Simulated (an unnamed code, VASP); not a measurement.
# ZrS2: VASP beside the unnamed code, part 2 of 2

Wanted: the spread between two codes on one cell, functional and k mesh. The cell is taken from a series of runs on this material, whose earlier steps may have relaxed, scaled, displaced or heated it; both programs get it as it stands.

VASP 6.6.1 and the unnamed code.

So far: The starting structure; VASP: zone-centre phonons, PBEsol.

**3. The unnamed code: zone-centre phonons, PBEsol**

Level of this step: the unnamed code beside VASP: Kohn-Sham DFT, plane waves, PBEsol (unnamed code).

The unnamed code runs on its default PAW (the set named soft_2) files.

The same cell, functional and mesh now go to the unnamed code, which takes its cutoff from its data sets.

The input, input.yaml:

```yaml
crystal:
  lattice:
    - [3.6614999908, 0.0, 0.0]
    - [-1.8307499954, 3.170952008, 0.0]
    - [0.0, 0.0, 5.827]
  atoms:
    - { symbol: Zr, position: [0.0, 0.0, 0.0] }
    - { symbol: S, position: [0.6666666667, 0.3333333333, 0.7536085891] }
    - { symbol: S, position: [0.3333333333, 0.6666666667, 0.2463914109] }
kpoints:
  mp_grid: { grid: [9, 9, 4] }
hamiltonian:
  xc: pbesol
scf:
  occupations: { method: fixed }
output:
  eigenvalues: true
phonons:
  method: dfpt
```

The run is started by

```
> dft run input.yaml --threads 4 --pin off --max-ram 14336MiB --backend cpu --events-out ev --progress --plain --runs-dir out
```

Numbers of over 12 decimals in the logs are rounded to 6 here.

Log:

```text
Engine: dft, x86_64-unknown-linux-gnu
Pseudopotentials: kind: paw
Pseudopotential: Zr, paw, valence charge 12, recommended cutoff 420 eV (normal), Zr.paw
Pseudopotential: S, paw, valence charge 6, recommended cutoff 420 eV (normal), S.paw
Functional definition: PBEsol
  exchange = pbesol_x
  correlation = pbesol_c
Crystal: 3 atoms, lattice volume = 67.654 Å³
Basis set: ecut = 420 eV, 1327 PW (Γ), exchange–correlation on 50×50×80 points (8 copies of the dense FFT grid, shifted against one another)
Bands: 16, of which v1, the nominal top of the filled ones, is band 12 counted from 1 (11 counted from 0)
Symmetry: 12 space group operations
k-points: 95 of 324 (irreducible under 2 space group operations, time reversal used)
Non-local potential: Zr, projectors of the file, l = 0: 3, l = 1: 2, l = 2: 2, l = 3: 2
Non-local potential: S, projectors of the file, l = 0: 2, l = 1: 2, l = 2: 2
PAW form: soft (Blöchl's): semilocal exchange-correlation on the pseudo side does not see the compensation charge
PAW frozen core: Zr, regenerated for the run's functional, and the local potential with it (the file was generated under x = pbe(κ = 0.804, μ = 0.219515), c = pbe(β = 0.066725))
PAW frozen core: S, regenerated for the run's functional, and the local potential with it (the file was generated under x = pbe(κ = 0.804, μ = 0.219515), c = pbe(β = 0.066725))
PAW one-centre angular grid: Zr, 590 points (default); XC on 64 Gauss nodes
PAW one-centre angular grid: S, 110 points (default); XC on 64 Gauss nodes
Initial density: superposition of atomic densities (neutral atoms: chi_scale 0, normalization atom), corrected by the library's trained network
Initial wavefunctions: pseudopotential atomic-orbital guess
Functional: x = pbesol(κ = 0.804, μ = 0.123457), c = pbesol(β = 0.046)
SCF iter   1: F=—  HF=-5903.157343 eV  |F-HF|=—  |Δ(HF+E_count)|=         —  Δρ=5.41e-3  dr2=4.25e-2  ethr=1.77e-3  ⟨swp⟩=4.7  Hψ=7439  notcnv=0  defer=158
preconditioner: auto → Resta (q_TF=auto, 2.296 Å⁻¹)  ε∞=6.4  [insulator: Δε(μ)=0.751 eV  Ē_g=7.747 eV  n_scr=22 (ndim 8)  ℏωp=18.1 eV  f_vac=0.015  ε∞_Penn≈6.4]
SCF iter   2: F=—  HF=-5903.149035 eV  |F-HF|=—  |Δ(HF+E_count)|=   8.31e-3  Δρ=1.72e-3  dr2=1.98e-3  ethr=1.77e-4  ⟨swp⟩=1.9  Hψ=2426  notcnv=0  defer=186
SCF iter   3: F=—  HF=-5903.148884 eV  |F-HF|=—  |Δ(HF+E_count)|=   1.51e-4  Δρ=8.63e-4  dr2=5.17e-4  ethr=8.27e-6  ⟨swp⟩=3.0  Hψ=2368  notcnv=0  defer=187
SCF iter   4: F=—  HF=-5903.148906 eV  |F-HF|=—  |Δ(HF+E_count)|=   2.20e-5  Δρ=1.29e-4  dr2=1.13e-5  ethr=2.15e-6  ⟨swp⟩=2.2  Hψ=2430  notcnv=0  defer=187
SCF iter   5: F=—  HF=-5903.148920 eV  |F-HF|=—  |Δ(HF+E_count)|=   1.43e-5  Δρ=3.08e-5  dr2=9.12e-7  ethr=4.72e-8  ⟨swp⟩=2.2  Hψ=2298  notcnv=0
SCF iter   6: F=—  HF=-5903.148920 eV  |F-HF|=—  |Δ(HF+E_count)|=   4.70e-7  Δρ=6.73e-6  dr2=5.99e-8  ethr=3.80e-9  ⟨swp⟩=2.0  Hψ=2201  notcnv=0
SCF iter   7: F=—  HF=-5903.148921 eV  |F-HF|=—  |Δ(HF+E_count)|=   6.31e-8  Δρ=1.34e-6  dr2=2.05e-9  ethr=2.50e-10  ⟨swp⟩=2.0  Hψ=2133  notcnv=0
SCF iter   8: F=—  HF=-5903.148921 eV  |F-HF|=—  |Δ(HF+E_count)|=   3.13e-9  Δρ=3.21e-7  dr2=1.25e-10  ethr=8.54e-12  ⟨swp⟩=2.1  Hψ=2230  notcnv=0
SCF iter   9: F=-5903.148921 eV  HF=-5903.148921 eV  |F-HF|=9.09e-13  |Δ(HF+E_count)|=  1.20e-10  Δρ=6.37e-8  dr2=2.54e-12  ethr=1.00e-12  ⟨swp⟩=7.1  Hψ=8497  notcnv=0
SCF 1 converged in 9 iterations: F = -5903.148921 eV  dr2 = 2.54e-12
  greatest PAW one-centre occupation: 0.996 electrons in one spin orbital (limit 2), on the Zr atom at site 0 (counted from 0), in its partial waves of l = 0
DFPT response loops at Γ: preconditioner auto → Resta (q_TF=auto, 2.296 Å⁻¹)  ε∞=8.5 (no band partly filled); β = 1.00, the filter's whole step (`scf.mixing.beta` (0.50) is not read by the response loops at its default; to damp them type it under 1.00, their step now; it binds the ground state too); Broyden in place of MSR1
SCF converged after 9 iterations
Free energy (F): -5903.148921 eV
Harris-Foulkes:  -5903.148921 eV  (|F-HF|=9.09e-13)
Internal energy: -5903.148921 eV  (E = F + TS)
E sigma→0 (E₀):  -5903.148921 eV
Fermi energy:    7.148591 eV
--- Per-component energies (eV) ---
  E_band       = -164.561590
  E_kinetic    = 546.256415
  E_local      = -1292.566636  (includes V_loc(G=0)·N_el)
  E_nonlocal   = 136.651023
  E_hartree    = 450.759654
  E_xc         = -353.372083
  E_vxc        = -365.870175  (∫ρ·V_xc dr)
  E_paw        = -4067.704952  (= ΣΔE_a)
  E_vpaw       = -90.551569  (= ΣTr[D̂ρ^β])
  E_aug_tail   = 0.000026  (compensation charges beyond the density's cutoff)
  E_ewald      = -1323.461986
  E_core_change = 0.289619  (= ΣΔE_core)
  E_smearing   = -0.000000  (= −TS)
  E_closure    = 0.000000  (closes the sum)
  Σ components = -5903.148921   (vs F -5903.148921, Δ=0.00e0)
--- Band table (eV; the first three rows and the last of 95) ---
  k-point 0: bands = [... 8 lower, 4.2032, 6.9807, 6.9807, 7.1471, 8.5875, 8.5875, 9.4163, 12.0169]
  k-point 1: bands = [... 8 lower, 4.2245, 6.2502, 6.9035, 6.9035, 8.5670, 8.5670, 9.6626, 12.2237]
  k-point 2: bands = [... 8 lower, 4.2464, 5.2299, 6.8284, 6.8284, 8.5460, 8.5460, 9.7731, 12.4484]
  k-point 94: bands = [... 8 lower, 4.7180, 4.8880, 5.1956, 6.0692, 9.1643, 9.3557, 10.4943, 11.8633]
--- Phonons (Γ-DFPT): 4 representative perturbations + reference, on 95 of 324 k-points (Σ response iterations 12) ---
  k mesh reduced under 2 symmetry operations, with k and −k counted as one. Each operation leaves every solved perturbation unchanged. A smaller set is not used because it would not reduce the number of displacements times k-points to solve
  ASR residual: 4.419e-5 → 0.000e0 eV/Å²; symmetrization residual: 7.935e-6 eV/Å²
  ASR residual per site (eV/Å²): 4.42e-5 5.28e-6 5.28e-6
  Γ frequencies (cm⁻¹): 0.00 0.00 0.00 156.60 156.60 250.04 250.04 308.50 315.64
  non-analytic LO–TO correction: not included (Born effective charges unavailable; polar crystals: no LO–TO splitting at Γ)
```

The job ended after 9.6 s (4 threads of Intel Xeon Platinum 8488C (Sapphire Rapids), shared host; peak memory 0.66 GiB).

**4. Comparison**

Known differences besides the potentials themselves: fixed occupations in the unnamed code, narrow Gaussian smearing in VASP; the cutoff is 420 eV in the unnamed code and 500 eV in VASP; the unnamed code makes its cores anew for this functional, VASP keeps those of its PBE data sets. Total energies have different zeros and are not compared.

Both answers:

| quantity | unnamed code | VASP | difference |
| --- | --- | --- | --- |
| optical mode 1 to 2 (cm⁻¹) | 156.6 | 158.7 | -1.30 % |
| optical mode 3 to 4 (cm⁻¹) | 250.0 | 250.6 | -0.23 % |
| optical mode 5 (cm⁻¹) | 308.5 | 308.9 | -0.14 % |
| optical mode 6 (cm⁻¹) | 315.6 | 316.7 | -0.32 % |

Modes are paired by rising frequency, not by their patterns, so a pair may set unlike modes beside each other; they are those without the splitting of longitudinal modes.

**5. Results**

| Item | Value |
| --- | --- |
| r.m.s. difference of the optical zone-centre modes, each program's sorted by frequency (zone-centre phonons, PBEsol) | 1.3 cm⁻¹ |
| difference in optical mode 1 to 2 (zone-centre phonons, PBEsol) | -1.3 % |

In words: The r.m.s. difference of the optical zone-centre modes, each program's sorted by frequency is 1.3 cm⁻¹ (zone-centre phonons, PBEsol). Among the rows given in per cent, the largest difference of the zone-centre phonons, PBEsol pair is in optical mode 1 to 2, -1.3 %. How closely two codes agree says nothing of how well the functional describes the real material.

[Lines on the potential files, build, host, timing and source positions are cut from VASP's logs without a mark.]

[Logs are printed without paths, hosts, clocks, repeated set-up lines and the standing remarks that a program may print on its own settings, such as how far it seeks lower states.]

[Hosts, paths, dates, database ids (printed as entryN), source tags and the programs' standing remarks are cut or masked in the printed files.]

[VASP runs that did not converge can be left out without a line of their own.]
